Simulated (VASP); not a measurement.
**Bi2Te3 (Tellurobismuthite): cell size against the level of theory**

Aim: relax Bi2Te3 (Tellurobismuthite) at several levels and hold each cell against experiment. The levels: LDA, PBEsol, PBE, r2SCAN, PBE + D3(BJ), r2SCAN + rVV10, optB86b-vdW and PBE + D4. LASPH is on for some levels and off for others; the table marks which. The start is a cell from a database of measured crystal structures.

Program: VASP 6.6.1. Level of theory: LDA; plane waves and PAW (Bi_d, Te), in the first sound run; inputs show where later runs differ. Results are calculated unless marked as measured.

**Measured values to reproduce.**

For Bi2Te3, rhombohedral tetradymite-type layered structure (powder from self-flux grown single crystal, 300 K), “Unexplored photoluminescence from bulk and mechanically exfoliated few layers of Bi2Te3” (2018, pmc:6004008) gives, by powder XRD, Rietveld refinement: lattice constant a (a, hexagonal setting) 4.3866 ± 0.0002 Å [measurement temperature not stated; room temperature presumed]; lattice constant c (c, hexagonal setting) 30.4978 ± 0.0013 Å [measurement temperature not stated; room temperature presumed].

## 1. The starting structure

Before any relaxation, the start is as follows. The structure is trigonal, space group R-3m (No. 166). The conventional cell has a = 4.386 Å, b = 4.386 Å, c = 30.497 Å, α = 90.00°, β = 90.00°, γ = 120.00°. Nearest to Bi lie 6 Te at 3.07 to 3.25 Å. Nearest to Te lie 6 Bi at 3.25 Å. Nearest to Te lie 3 Bi at 3.07 Å. Farther neighbours and most contacts between anions are not listed.

Coordinates:

```xyz
5
Lattice="-4.3860 0.0000 0.0000 2.1930 -3.7984 0.0000 2.1930 1.2661 10.1657" Properties=species:S:1:pos:R:3 pbc="T T T"
Bi   -2.1930   -1.2661    2.0331
Bi    2.1930   -1.2661    8.1325
Te    0.0000    0.0000    0.0000
Te    0.0000    0.0000    6.3891
Te    0.0000   -2.5323    3.7765
```

## 2. Relaxation with LDA

Properties are meant for the cell that this level of theory prefers, so cell and atoms are relaxed first (ISIF = 3) until forces and stress are small; EDIFFG sets the threshold. LDA, the lowest rung, knows the local density alone.

Input file INCAR:

```
SYSTEM = Bi2Te3
PREC = Accurate
ENCUT = 520
EDIFF = 1E-06
NELM = 100
ISMEAR = -1
SIGMA = 0.05
LREAL = .FALSE.
ALGO = Normal
GGA = CA
NBANDS = 30
LORBIT = 11
LWAVE = .FALSE.
LCHARG = .FALSE.
KPAR = 4
IBRION = 2
NSW = 60
ISIF = 3
EDIFFG = -0.01
```

Input file POSCAR:

```
Bi2Te3
1.0
   -4.3860000000      0.0000000000      0.0000000000
    2.1930000000     -3.7983874210      0.0000000000
    2.1930000000      1.2661291403     10.1656666667
Bi Te
2 3
Direct
    0.8000000000      0.4000000000      0.2000000000
    0.2000000000      0.6000000000      0.8000000000
    0.0000000000      0.0000000000      0.0000000000
    0.4190000000      0.2095000000      0.6285000000
    0.5810000000      0.7905000000      0.3715000000
```

Input file KPOINTS:

```
Automatic mesh
0
Gamma
7 7 7
0 0 0
```

PAW data sets: Bi_d and Te (PBE family, release 64).

Command:

```sh
> mpirun -np 4 vasp_std
```

Log:

```text
[banner, memory and clock lines left out]
running    4 mpi-ranks, on    1 nodes
 distrk:  each k-point on    1 cores,    4 groups
 distr:  one band on    1 cores,    1 groups

 POSCAR found type information on POSCAR BiTe
 POSCAR found :  2 types and       5 ions
|                                                                             |
|               ----> ADVICE to this user running VASP <----                  |
|                                                                             |
|     You enforced a specific xc type in the INCAR file but a different       |
|     [... a line on the potential file left out ...]
|     I HOPE YOU KNOW WHAT YOU ARE DOING!                                     |
|                                                                             |

 LDA part: xc-table for (Slater(with rela. corr.)+CA(PZ))
 , standard interpolation
 POSCAR, INCAR and KPOINTS ok, starting setup
 FFT: planning ... GRIDC
 FFT: planning ... GRID_SOFT
 FFT: planning ... GRID
 WAVECAR not read
 entering main loop
       N       E                     dE             d eps       ncg     rms          rms(c)
DAV:   1     0.433810201118E+03    0.43381E+03   -0.21728E+04  2640   0.154E+03
DAV:   2     0.253497974772E+02   -0.40846E+03   -0.39554E+03  2822   0.390E+02
DAV:   3    -0.200407140754E+02   -0.45391E+02   -0.43395E+02  3420   0.143E+02
DAV:   4    -0.219276486575E+02   -0.18869E+01   -0.18707E+01  3020   0.306E+01
DAV:   5    -0.220189906664E+02   -0.91342E-01   -0.91308E-01  3710   0.686E+00    0.746E+00
DAV:   6    -0.216752243872E+02    0.34377E+00   -0.56055E-01  3410   0.631E+00    0.571E+00
DAV:   7    -0.216708123808E+02    0.44120E-02   -0.24800E-01  2992   0.261E+00    0.121E+00
DAV:   8    -0.216697084964E+02    0.11039E-02   -0.29101E-02  2946   0.973E-01    0.533E-01
DAV:   9    -0.216690211095E+02    0.68739E-03   -0.32131E-03  3286   0.432E-01    0.295E-01
DAV:  10    -0.216690387815E+02   -0.17672E-04   -0.91213E-04  2946   0.191E-01    0.673E-02
DAV:  11    -0.216690395951E+02   -0.81362E-06   -0.53856E-05  3234   0.496E-02    0.347E-02
DAV:  12    -0.216690413583E+02   -0.17632E-05   -0.12791E-05  2872   0.178E-02    0.187E-02
DAV:  13    -0.216690412862E+02    0.72118E-07   -0.19836E-06  2306   0.816E-03
   1 F= -.21669041E+02 E0= -.21668893E+02  d E =-.216690E+02
 curvature:   0.00 expect dE= 0.000E+00 dE for cont linesearch  0.000E+00
 trial: gam= 0.00000 g(F)=  0.207E-02 g(S)=  0.782E-01 ort = 0.000E+00 (trialstep = 0.100E+01)
 search vector abs. value=  0.803E-01
 bond charge predicted
       N       E                     dE             d eps       ncg     rms          rms(c)
DAV:   1    -0.225965051859E+02   -0.92746E+00   -0.25593E+01  3364   0.534E+01    0.546E+00
DAV:   2    -0.218339250958E+02    0.76258E+00   -0.16233E+00  3298   0.150E+01    0.213E+00
DAV:   3    -0.216810060245E+02    0.15292E+00   -0.50135E-01  3358   0.759E+00    0.390E-01
DAV:   4    -0.216797233784E+02    0.12826E-02   -0.27226E-02  3984   0.126E+00    0.349E-01
DAV:   5    -0.216798627738E+02   -0.13940E-03   -0.16140E-03  3418   0.308E-01    0.185E-01
DAV:   6    -0.216798877768E+02   -0.25003E-04   -0.49897E-04  3814   0.153E-01    0.480E-02
DAV:   7    -0.216798847708E+02    0.30060E-05   -0.23777E-05  3100   0.442E-02    0.186E-02
DAV:   8    -0.216798846474E+02    0.12339E-06   -0.33068E-06  2474   0.119E-02
   2 F= -.21679885E+02 E0= -.21679697E+02  d E =-.108434E-01
[... from here on, the cycles between the ionic steps are left out ...]
   3 F= -.21692727E+02 E0= -.21692557E+02  d E =-.236854E-01
   4 F= -.21692719E+02 E0= -.21692548E+02  d E =-.236778E-01
   5 F= -.21693591E+02 E0= -.21693417E+02  d E =-.871524E-03
   6 F= -.21694225E+02 E0= -.21694045E+02  d E =-.150563E-02
   7 F= -.21694518E+02 E0= -.21694335E+02  d E =-.293548E-03
   8 F= -.21694738E+02 E0= -.21694546E+02  d E =-.513026E-03
   9 F= -.21694886E+02 E0= -.21694693E+02  d E =-.148738E-03
  10 F= -.21695065E+02 E0= -.21694864E+02  d E =-.327527E-03
  11 F= -.21695064E+02 E0= -.21694864E+02  d E =-.326507E-03
  12 F= -.21695133E+02 E0= -.21694933E+02  d E =-.683062E-04
  13 F= -.21695273E+02 E0= -.21695075E+02  d E =-.208621E-03
  14 F= -.21695264E+02 E0= -.21695070E+02  d E =-.199909E-03
 curvature:   0.08 expect dE= 0.772E-05 dE for cont linesearch  0.899E-06
 ZBRENT: bracketing found
 ZBRENT: interpolating
 opt :   3.2835  next Energy=   -21.695314 (dE=-0.249E-03)
 bond charge predicted
       N       E                     dE             d eps       ncg     rms          rms(c)
DAV:   1    -0.216950629621E+02    0.20106E-03   -0.78125E-02  2802   0.145E+00    0.487E-02
DAV:   2    -0.216953445507E+02   -0.28159E-03   -0.33510E-03  3856   0.390E-01    0.368E-02
DAV:   3    -0.216953267615E+02    0.17789E-04   -0.68017E-05  3062   0.751E-02    0.294E-02
DAV:   4    -0.216953192903E+02    0.74712E-05   -0.17022E-05  3406   0.393E-02    0.160E-02
DAV:   5    -0.216953170188E+02    0.22715E-05   -0.83102E-06  2440   0.322E-02    0.373E-03
DAV:   6    -0.216953170742E+02   -0.55342E-07   -0.10666E-06  1392   0.951E-03
  15 F= -.21695317E+02 E0= -.21695121E+02  d E =-.252821E-03
 curvature:  -4.14 expect dE=-0.106E-03 dE for cont linesearch -0.224E-06
 trial: gam= 0.19475 g(F)=  0.378E-05 g(S)=  0.218E-04 ort =-0.474E-05 (trialstep = 0.103E+01)
 search vector abs. value=  0.395E-04
 reached required accuracy - stopping structural energy minimisation
```

Run time: 6.2 min. Hardware: 4 MPI ranks of Intel Xeon Platinum 8259CL at 2.50GHz (Skylake/Cascade Lake), shared host; peak memory 1.6 GiB.

Lines that name or quote the potential files are left out of all logs, and their timing lines are given in words.

From OUTCAR (step 2):

```text
ion  position               nearest neighbor table
   1  0.800  0.400  0.200-   5 3.07   5 3.07   5 3.07   3 3.25   3 3.25   3 3.25
   2  0.200  0.600  0.800-   4 3.07   4 3.07   4 3.07   3 3.25   3 3.25   3 3.25
   3  0.000  0.000  0.000-   2 3.25   1 3.25   1 3.25   2 3.25   1 3.25   2 3.25
   4  0.419  0.209  0.629-   2 3.07   2 3.07   2 3.07   5 3.64   5 3.64   5 3.64
   5  0.581  0.791  0.371-   1 3.07   1 3.07   1 3.07   4 3.64   4 3.64   4 3.64

  LATTYP: Found a trigonal (rhomboedric) cell.
 ALAT       =    10.4763118882
 COS(alpha) =     0.9123624111

 Subroutine GETGRP returns: Found 12 space group operations
 (whereof 12 operations were pure point group operations)

The static configuration has the point symmetry D_3d.

 Found     44 irreducible k-points:

   k-points           NKPTS =     44   k-points in BZ     NKDIM =     44   number of bands    NBANDS=     30

   dimension x,y,z NGX =    36 NGY =   36 NGZ =   80
   dimension x,y,z NGXF=    72 NGYF=   72 NGZF=  160

   ENCUT  =  520.0 eV  38.22 Ry    6.18 a.u.   8.16  8.16 19.48*2*pi/ulx,y,z

   NELECT =      48.0000    total number of electrons

 k-points in reciprocal lattice and weights: Automatic mesh
   0.00000000  0.00000000  0.00000000       0.003
   0.14285714  0.00000000  0.00000000       0.017
   0.28571429 -0.00000000  0.00000000       0.017
   0.42857143  0.00000000  0.00000000       0.017
   0.00000000  0.14285714  0.00000000       0.017
   0.14285714  0.14285714  0.00000000       0.035
   0.28571429  0.14285714  0.00000000       0.035
   0.42857143  0.14285714  0.00000000       0.017
   0.00000000  0.28571429  0.00000000       0.017
[...]
0.00000000  0.00000000  0.42857143       0.006
   0.14285714  0.00000000  0.42857143       0.017

 average (electrostatic) potential at core
       1-104.7000       2-104.7000       3 -87.5218       4 -87.7110       5 -87.7110

 E-fermi :   6.4306

 k-point     1 :       0.0000    0.0000    0.0000
  band No.  band energies     occupation
    ...
     20       4.4993      2.00000
     21       4.4993      2.00000
     22       5.4194      2.00000
     23       5.4194      2.00000
     24       6.3590      1.61479
     25       6.4964      0.42295
     26       6.8588      0.00038
     27       6.8588      0.00038
     28       8.2576      0.00000
     29       8.4502      0.00000
    ...

 k-point     2 :       0.1429    0.0000    0.0000
  band No.  band energies     occupation
    ...
     20       4.6567      2.00000
     21       4.7253      2.00000
     22       5.1111      2.00000
     23       5.4193      2.00000
     24       5.8922      1.99996
     25       7.2750      0.00000
     26       7.4642      0.00000
     27       7.4827      0.00000
     28       8.3761      0.00000
     29       8.5495      0.00000
    ...

 k-point     3 :       0.2857   -0.0000    0.0000
  band No.  band energies     occupation
    ...
     20       4.1500      2.00000
     21       4.2167      2.00000
     22       4.7146      2.00000
     23       4.8259      2.00000
     24       4.8829      2.00000
     25       7.9213      0.00000
     26       8.1949      0.00000
     27       8.7092      0.00000
     28       8.7897      0.00000
     29       8.9730      0.00000
    ...

  Total       -0.0302860     -0.0302860     -0.0206360      0.0000000      0.0000000     -0.0000000
  in kB       -0.2957884     -0.2957884     -0.2015414      0.0000000      0.0000000     -0.0000000
  external PRESSURE =      -0.2643727 kB  Pullay stress =       0.0000000 kB

  energy-cutoff  :      520.00
  volume of cell :      164.05
      direct lattice vectors                 reciprocal lattice vectors
    -4.361568252  0.000000000  0.000000000    -0.229275330 -0.132372173  0.066950431
     2.180784126 -3.777228906 -0.000000000    -0.000000000 -0.264744347  0.033475215
     2.180784126  1.259076302  9.957615792     0.000000000 -0.000000000  0.100425646

 POSITION                                       TOTAL-FORCE (eV/Angst)
 -----------------------------------------------------------------------------------
     -2.18078     -1.25908      2.00196         0.000000      0.000000     -0.006186
      2.18078     -1.25908      7.95565        -0.000000     -0.000000      0.006186
     -0.00000      0.00000      0.00000        -0.000000     -0.000000     -0.000000
      0.00000     -0.00000      6.23443        -0.000000      0.000000     -0.000935
     -0.00000     -2.51815      3.72318        -0.000000     -0.000000      0.000935
 -----------------------------------------------------------------------------------
    total drift:                               -0.000000      0.000000      0.000000

  FREE ENERGIE OF THE ION-ELECTRON SYSTEM (eV)
  ---------------------------------------------------
  free  energy   TOTEN  =       -21.6953170742 eV

  energy  without entropy=      -21.6949254509  energy(sigma->0) =      -21.69512126

 reached required accuracy - stopping structural energy minimisation

 total charge
# of ion       s       p       d       tot
------------------------------------------
    1        1.593   1.169   9.953  12.716
    2        1.593   1.169   9.953  12.716
    3        1.397   1.970   0.025   3.391
    4        1.418   1.905   0.028   3.351
    5        1.418   1.905   0.028   3.351
--------------------------------------------------
tot          7.418   8.118  19.988  35.524

[... 3 further parts left out ...]
```

CONTCAR:

```
Bi2Te3
   1.00000000000000
    -4.3615682515836669    0.0000000000000000    0.0000000000000000
     2.1807841257918334   -3.7772289062125610   -0.0000000000002537
     2.1807841257918334    1.2590763020383884    9.9576157918109729
  Bi              Te
     2     3
Direct
     0.8006990262963188    0.4003495131481594    0.2010485394444852
     0.1993009737036814    0.5996504868518407    0.7989514605555148
     0.0000000000000000    0.0000000000000000    0.0000000000000000
     0.4173979120447105    0.2086989560223552    0.6260968680670728
     0.5826020879552897    0.7913010439776449    0.3739031319329273
```

The gap is read on the k-mesh alone, so it is an upper bound where the band edges lie off the mesh. The PAW data sets were made with PBE, though LDA sets exist; this is a small mismatch. The run keeps the 12 symmetry operations of its start, so it cannot find a distortion of lower symmetry.

The steps of the relaxation:

```csv
step,energy less that of the first step (eV),largest force (eV/Å),pressure (GPa),volume (Å³)
1,0.0000,0.1373,-1.54,169.36
2,-0.0108,0.2310,1.24,161.50
3,-0.0237,0.0694,-0.02,164.75
4,-0.0237,0.0739,0.00,164.66
5,-0.0246,0.0550,0.02,164.51
6,-0.0252,0.0410,0.03,164.24
7,-0.0255,0.0356,-0.02,164.38
8,-0.0257,0.0255,-0.12,164.63
9,-0.0258,0.0175,-0.10,164.51
10,-0.0260,0.0302,0.04,164.14
11,-0.0260,0.0285,0.02,164.20
12,-0.0261,0.0247,-0.02,164.18
13,-0.0262,0.0133,-0.02,164.11
14,-0.0262,0.0104,-0.05,163.98
15,-0.0263,0.0062,-0.03,164.05
```

```csv
"conventional cell, symmetrised",before,after,change
a (Å),4.386,4.362,-0.6 %
b (Å),4.386,4.362,-0.6 %
c (Å),30.497,29.873,-2.0 %
volume (Å³/atom),33.87,32.81,-3.1 %
```

The atoms that moved most (Å, as changes of fractional coordinates times the final cell):

```csv
atom,dx,dy,dz,length
Te4,0.000,0.000,-0.024,0.024
Te5,0.000,0.000,0.024,0.024
Bi2,0.000,0.000,-0.010,0.010
Bi1,0.000,0.000,0.010,0.010
```

The relaxed structure:

```
Bi Te
1.0
    -4.36157    0.00000    0.00000
     2.18078   -3.77723    0.00000
     2.18078    1.25908    9.95762
Bi Te
2 3
Direct
  0.80070 0.40035 0.20105
  0.19930 0.59965 0.79895
  0.00000 0.00000 0.00000
  0.41740 0.20870 0.62610
  0.58260 0.79130 0.37390
```

Numbers from this step:

| Quantity | Value |
| --- | --- |
| electrons | 48 |
| bands | 30 |
| irreducible k-points | 44 |
| symmetry operations | 12 |
| free energy (TOTEN) | -21.70 eV |
| energy at zero smearing | -21.70 eV |
| Fermi energy | 6.431 eV |
| pressure | -0.02644 GPa |
| metallic | no |
| valence top at k | 0, 0, 0 |
| conduction bottom at k | 0, 0, 0 |
| least direct gap at k | 0, 0, 0 |
| SCF cycles over all ionic steps | 93 |
| gap on the k-mesh | 0.1374 eV |
| least direct gap on the k-mesh | 0.1374 eV |

It ends with a largest force of 0.006 eV/Å and a pressure of -0.03 GPa. The volume lies -3.1 % from that of the database's start, which holds the thermal and zero-point expansion of its experiment. LDA is known to overbind. The conventional cell has a = 4.362 and c = 29.873 Å.

(Continued in part 2 of 3.)

[Lines on the potential files, build, host, timing and source positions are cut from VASP's logs without a mark.]

[Logs are printed without paths, hosts, clocks, repeated set-up lines and the standing remarks that a program may print on its own settings, such as how far it seeks lower states.]

[Hosts, paths, dates, database ids (printed as entryN), source tags and the programs' standing remarks are cut or masked in the printed files.]

[A measured line is paired with the nearest computed mode of its activity, which favours agreement.]

[In band tables of VASP the shares of atoms and orbitals are scaled to a sum of 1 inside the atoms' spheres.]
